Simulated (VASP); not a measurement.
# The (2 1 1) face of Al (space group 225) in VASP, part 3 of 3

Aim: model the (2 1 1) face of Al (space group 225) by a slab and find how far its highest filled level lies below the vacuum.

VASP 6.6.1; PBEsol; plane waves and PAW (Al).

So far. Step 2 (Surface relaxation): The run ended after 10 ionic steps, 0.075 eV below its first step, once the forces on the free atoms met EDIFFG = -0.03. Step 3 (Potential and states of the slab): The vacuum level lies 4.16 eV above the Fermi level at the upper face; both faces agree, as the slab has next to no dipole.

### 4. Tunnelling image, filled states within 1 eV

A partial density over this window, at constant height above the top atom, is the Tersoff-Hamann picture of a tunnelling image.

INCAR reads:

```
SYSTEM = Al
PREC = Normal
ENCUT = 300
EDIFF = 1E-05
NELM = 120
ISMEAR = 0
SIGMA = 0.05
LREAL = Auto
ALGO = Fast
GGA = PS
NBANDS = 60
LWAVE = .FALSE.
LCHARG = .FALSE.
ISTART = 1
LPARD = .TRUE.
NBMOD = -3
EINT = -1 0
LSEPB = .FALSE.
LSEPK = .FALSE.
```

POSCAR reads:

```
Al
1.0
    2.8635066922      0.0000000000      0.0000000000
   -5.7270133843      7.0141302708      0.0000000000
    0.0000000000      0.0000000000     26.3993476966
Al
16
Direct
    0.6969805101      0.8484902556      0.7293589874
    0.5457168795      0.5228584392      0.7003043171
    0.3790052227      0.1895026113      0.6753585802
    0.2092828182      0.8546414096      0.6380715448
    0.0375900899      0.5187950445      0.6084132539
    0.8750000000      0.1875000000      0.5782806440
    0.7083333330      0.8541666670      0.5469683870
    0.5416666670      0.5208333330      0.5156561290
    0.3750000000      0.1875000000      0.4843438710
    0.2083333330      0.8541666670      0.4530316130
    0.0416666670      0.5208333330      0.4217193560
    0.8790765771      0.1895382885      0.3915867461
    0.7073838478      0.8536919244      0.3619284552
    0.5376614443      0.5188307217      0.3246414198
    0.3709497875      0.1854748938      0.2996956829
    0.2196861559      0.8598430784      0.2706410126
```

KPOINTS reads:

```
Automatic mesh
0
Gamma
11 11 1
0 0 0
```

The projector-augmented-wave data sets are Al (PBE family, release 64).

The run starts from files that an earlier step left in the folder.

Command:

```console
> mpirun -np 4 vasp_std
```

The program printed:

```text
[banner, memory and clock lines left out]
running    4 mpi-ranks, on    1 nodes
 distrk:  each k-point on    4 cores,    1 groups
 distr:  one band on    1 cores,    4 groups

 POSCAR found type information on POSCAR Al
 POSCAR found :  1 types and      16 ions
|                                                                             |
|               ----> ADVICE to this user running VASP <----                  |
|                                                                             |
|     You enforced a specific xc type in the INCAR file but a different       |
|     [... a line on the potential file left out ...]
|     I HOPE YOU KNOW WHAT YOU ARE DOING!                                     |
|                                                                             |

 LDA part: xc-table for (Slater+PW92), standard interpolation
 found WAVECAR, reading the header
 POSCAR, INCAR and KPOINTS ok, starting setup
 FFT: planning ... GRIDC
 FFT: planning ... GRID_SOFT
 FFT: planning ... GRID
 reading WAVECAR
 the WAVECAR file was read successfully
Calculating partial charge density.
NDMOD =  -3
Energy range w.r.t. Fermi energy from INCAR:   -1.000   0.000
Efermi =    1.948
No KPOINTS given: use all of them.

*****************************************************
* Parameters from pardens
*****************************************************

NBMOD is set to  -3
Selected energy range (EINT)    0.9476   1.9476
Selected all k-points to calculate charge density.
k-point no.    1; bands inside the range    2
  20  21
k-point no.    2; bands inside the range    3
  21  22  23
k-point no.    3; bands inside the range    3
  21  22  23
k-point no.    4; bands inside the range    5
  21  22  23  24  25
k-point no.    5; bands inside the range    3
  23  24  25
k-point no.    6; bands inside the range    4
  24  25  26  27
k-point no.    7; bands inside the range    3
  20  21  22
k-point no.    8; bands inside the range    1
  23
k-point no.    9; bands inside the range    3
  22  23  24
k-point no.   10; bands inside the range    5
  21  22  23  24  25
k-point no.   11; bands inside the range    3
  23  24  25
k-point no.   12; bands inside the range    4
  25  26  27  28
k-point no.   13; bands inside the range    4
  24  25  26  27
k-point no.   14; bands inside the range    4
  23  24  25  26
k-point no.   15; bands inside the range    3
  21  22  23
k-point no.   16; bands inside the range    3
  20  21  22
k-point no.   17; bands inside the range    2
  22  23
k-point no.   18; bands inside the range    2
  23  24
k-point no.   19; bands inside the range    5
  21  22  23  24  25
k-point no.   20; bands inside the range    4
  22  23  24  25
k-point no.   21; bands inside the range    4
  23  24  25  26
k-point no.   22; bands inside the range    3
  23  24  25
k-point no.   23; bands inside the range    4
  19  20  21  22
k-point no.   24; bands inside the range    2
  20  21
k-point no.   25; bands inside the range    1
  23
k-point no.   26; bands inside the range    2
  23  24
k-point no.   27; bands inside the range    4
  21  22  23  24
k-point no.   28; bands inside the range    5
  22  23  24  25  26
k-point no.   29; bands inside the range    3
  23  24  25
k-point no.   30; bands inside the range    1
  20
k-point no.   31; bands inside the range    1
  24
k-point no.   32; bands inside the range    2
  21  22
k-point no.   33; bands inside the range    3
  22  23  24
k-point no.   34; bands inside the range    1
  20
k-point no.   35; bands inside the range    1
  24
k-point no.   36; bands inside the range    3
  20  21  22
Finished calculating partial charge density.
VASP will stop now.
```

Run time: 6.2 s. Hardware: 4 MPI ranks of AMD EPYC 7R43, shared host.

Parts of OUTCAR (step 4):

```text
 Found     36 irreducible k-points:

   NELECT =      48.0000    total number of electrons

[... 9 parts as in an earlier step ...]
```

Local density of states in the window along a and b. Constant height, 2.5 Å above the top atom.

Ten even steps from '_' (0.10 × 1e-3 e/Å³) to '@' (1.31 × 1e-3 e/Å³), each cell a mean:
```
************++++++++++++++++++++************####
%%%%########**********########%%%%%%%%%%%%%%%%%%
%%%%%%##############%%%%%%@@@@@@@@@@@@@@@@@@@@@@
%%############%%%%%%%%@@@@@@@@@@@@@@@@@@@@@@%%%%
##****##########%%%%%%%%%%%%%%%%%%%%%%%%########
++++++************############**********++++++++
==========++++++++++++++++++++==================
------------------------------------------------
::::::::::::::::::::::::::::::::::::::::::::::::
................................................
................................................
________________________________________________
________________________________________________
________________________________________________
________________________________________________
________________________________________________
________________________________________________
________________________________________________
________________________________________________
................................................
::--------::::::::::::::::::::::::::::::::::::::
==================----------------==============
```
Columns: along a (fractional) from 0 to 0.958; rows upwards: along b (fractional) from 0 to 0.975.

Partial charge density in the ca plane at fractional y = 0.848, with atoms of Al within 0.2 Å of it. It is the smooth field of the valence electrons, not physical close to the nuclei.

Ten steps, logarithmic in the rise over the least value, from '0' (0.00 × 1e-2 Å⁻³) to '9' (3.45 × 1e-2 Å⁻³), each cell a mean:
```
99988999999998899889999999999889998653210000
99966898889998887579999999999867998753210000
99865898889988887479999999999857998753210000
99988999899998998889999999999889998753210000
99999999988998899999999889999999998653210000
99999999976788899988898669999999987643210000
99999999974688889988898668999899987643210000
99999999988898899998999889999999997653210000
```
Columns run along c (16.0 Å, from fractional 0.31 to 0.92 of the cell), rows up along a (2.9 Å). Atoms in or near the plane, at fractional coordinates: Al at (0.73, 0.70), Al at (0.64, 0.21), Al at (0.55, 0.71), Al at (0.45, 0.21), Al at (0.36, 0.71).

Shared out to the nearest atoms, the partial charge density (by size) has 100 % on Al; its largest share on one atom is 8 % (Al1), and it takes 13 of the 16 atoms to pass 80 %.

Between its 5th and 95th percentile the partial density varies by a factor of 12, which sets the contrast of the image.

### 5. Tunnelling image, empty states within 1 eV

A partial density over this window, at constant height above the top atom, is the Tersoff-Hamann picture of a tunnelling image.

Edit INCAR of step 4 so:

```diff
@@ -16,3 +16,3 @@
 NBMOD = -3
-EINT = -1 0
+EINT = 0 1
 LSEPB = .FALSE.
```

POSCAR is that of step 4.

KPOINTS is that of step 4.

The run starts from files that an earlier step left in the folder.

Command:

```console
> mpirun -np 4 vasp_std
```

The program printed:

```text
 LDA part: xc-table for (Slater+PW92), standard interpolation
 found WAVECAR, reading the header
 POSCAR, INCAR and KPOINTS ok, starting setup
 FFT: planning ... GRIDC
 FFT: planning ... GRID_SOFT
 FFT: planning ... GRID
 reading WAVECAR
 the WAVECAR file was read successfully
Calculating partial charge density.
NDMOD =  -3
Energy range w.r.t. Fermi energy from INCAR:    0.000   1.000
Efermi =    1.948
No KPOINTS given: use all of them.

NBMOD is set to  -3
Selected energy range (EINT)    1.9476   2.9476
Selected all k-points to calculate charge density.
k-point no.    1; bands inside the range    3
  22  23  24
k-point no.    2; bands inside the range    2
  24  25
k-point no.    3; bands inside the range    2
  24  25
k-point no.    4; bands inside the range    5
  26  27  28  29  30
k-point no.    5; bands inside the range    6
  26  27  28  29  30  31
k-point no.    6; bands inside the range    5
  28  29  30  31  32
k-point no.    7; bands inside the range    2
  23  24
k-point no.    8; bands inside the range    3
  24  25  26
k-point no.    9; bands inside the range    1
  25
k-point no.   10; bands inside the range    4
  26  27  28  29
k-point no.   11; bands inside the range    6
  26  27  28  29  30  31
k-point no.   12; bands inside the range    3
  29  30  31
k-point no.   13; bands inside the range    4
  28  29  30  31
k-point no.   14; bands inside the range    5
  27  28  29  30  31
k-point no.   15; bands inside the range    3
  24  25  26
k-point no.   16; bands inside the range    2
  23  24
k-point no.   17; bands inside the range    2
  24  25
k-point no.   18; bands inside the range    2
  25  26
k-point no.   19; bands inside the range    3
  26  27  28
k-point no.   20; bands inside the range    4
  26  27  28  29
k-point no.   21; bands inside the range    5
  27  28  29  30  31
k-point no.   22; bands inside the range    5
  26  27  28  29  30
k-point no.   23; bands inside the range    3
  23  24  25
k-point no.   24; bands inside the range    3
  22  23  24
k-point no.   25; bands inside the range    4
  24  25  26  27
k-point no.   26; bands inside the range    2
  25  26
k-point no.   27; bands inside the range    4
[...]
Finished calculating partial charge density.
VASP will stop now.

[... 3 parts as in an earlier step ...]
```

Elapsed: 9 s, on 4 MPI ranks.

From OUTCAR (step 5):

```text
   NELECT =      48.0000    total number of electrons

[... 9 parts as in an earlier step ...]

[... 1 further part left out ...]
```

Local density of states in the window along a and b. Constant height, 2.5 Å above the top atom.

Ten even steps from '_' (0.21 × 1e-3 e/Å³) to '@' (2.17 × 1e-3 e/Å³), each cell a mean:
```
####******++++++++++++++++++++++******##########
%%%%####******************######%%%%%%@@@@@@%%%%
%%######**********######%%%%@@@@@@@@@@@@@@@@@@%%
####**********######%%%%@@@@@@@@@@@@@@@@%%%%%%##
**++++++******######%%%%%%%%%%%%%%%%######******
======++++++++********************++++++++======
----==============================--------------
::::------------------------::::::::::::::::::::
::::::::::::::::::::::::::....................::
................................................
______________________........__________________
________________________________________________
________________________________________________
________________________________________________
________________________________________________
________________________________________________
________________________________________________
________________________________________________
________..............__________________________
......::::::::::................................
------------------::::::::::::::::::::::::------
++++++++==========----------------==========++++
```
Columns: along a (fractional) from 0 to 0.958; rows upwards: along b (fractional) from 0 to 0.975.

Partial charge density in the ca plane at fractional y = 0.848, with atoms of Al within 0.2 Å of it. It is the smooth field of the valence electrons, not physical close to the nuclei.

Values in units of 1e-2 Å⁻³, 5 rows by 16 columns, each cell a mean:
```
3.2 1.9 2.9 3.0 3.1 3.1 2.1 2.9 2.8 2.9 2.5 3.1 2.8 0.4 0.0 0.0
3.1 0.8 2.7 2.8 2.9 2.7 0.9 2.7 2.6 2.6 2.0 2.2 3.3 0.4 0.0 0.0
3.1 2.4 2.9 2.9 3.2 3.2 2.7 2.9 2.7 3.0 2.7 3.5 2.5 0.4 0.0 0.0
2.6 2.7 2.7 1.5 2.4 2.9 3.0 2.7 1.3 2.8 2.7 3.1 1.6 0.3 0.0 0.0
2.8 2.8 2.8 1.9 2.7 3.0 3.1 2.8 1.7 2.9 2.8 3.3 1.8 0.3 0.0 0.0
```
Columns run along c (16.0 Å, from fractional 0.31 to 0.92 of the cell), rows up along a (2.9 Å). Atoms in or near the plane, at fractional coordinates: Al at (0.73, 0.70), Al at (0.64, 0.21), Al at (0.55, 0.71), Al at (0.45, 0.21), Al at (0.36, 0.71).

Shared out to the nearest atoms, the partial charge density (by size) has 100 % on Al; its largest share on one atom is 8 % (Al1), and it takes 13 of the 16 atoms to pass 80 %.

Between its 5th and 95th percentile the partial density varies by a factor of 8.9, which sets the contrast of the image.

### 6. Derived quantities

This step: slab, PBEsol; plane waves and PAW (VASP 6.6.1).

Derived from the runs above.

### 7. Outcome

- work function of the clean slab: 4.16 eV

**Reading.** The work function is 4.16 eV at both faces. The atom that ends on top (Al) moved inwards by 0.14 Å. The cell in the plane was kept as given and was not relaxed here.

[Lines on the potential files, build, host, timing and source positions are cut from VASP's logs without a mark.]

[Logs are printed without paths, hosts, clocks, repeated set-up lines and the standing remarks that a program may print on its own settings, such as how far it seeks lower states.]

[Hosts, paths, dates, database ids (printed as entryN), source tags and the programs' standing remarks are cut or masked in the printed files.]

[Runs that stopped without an error message from VASP are left out.]

[In band tables of VASP the shares of atoms and orbitals are scaled to a sum of 1 inside the atoms' spheres.]
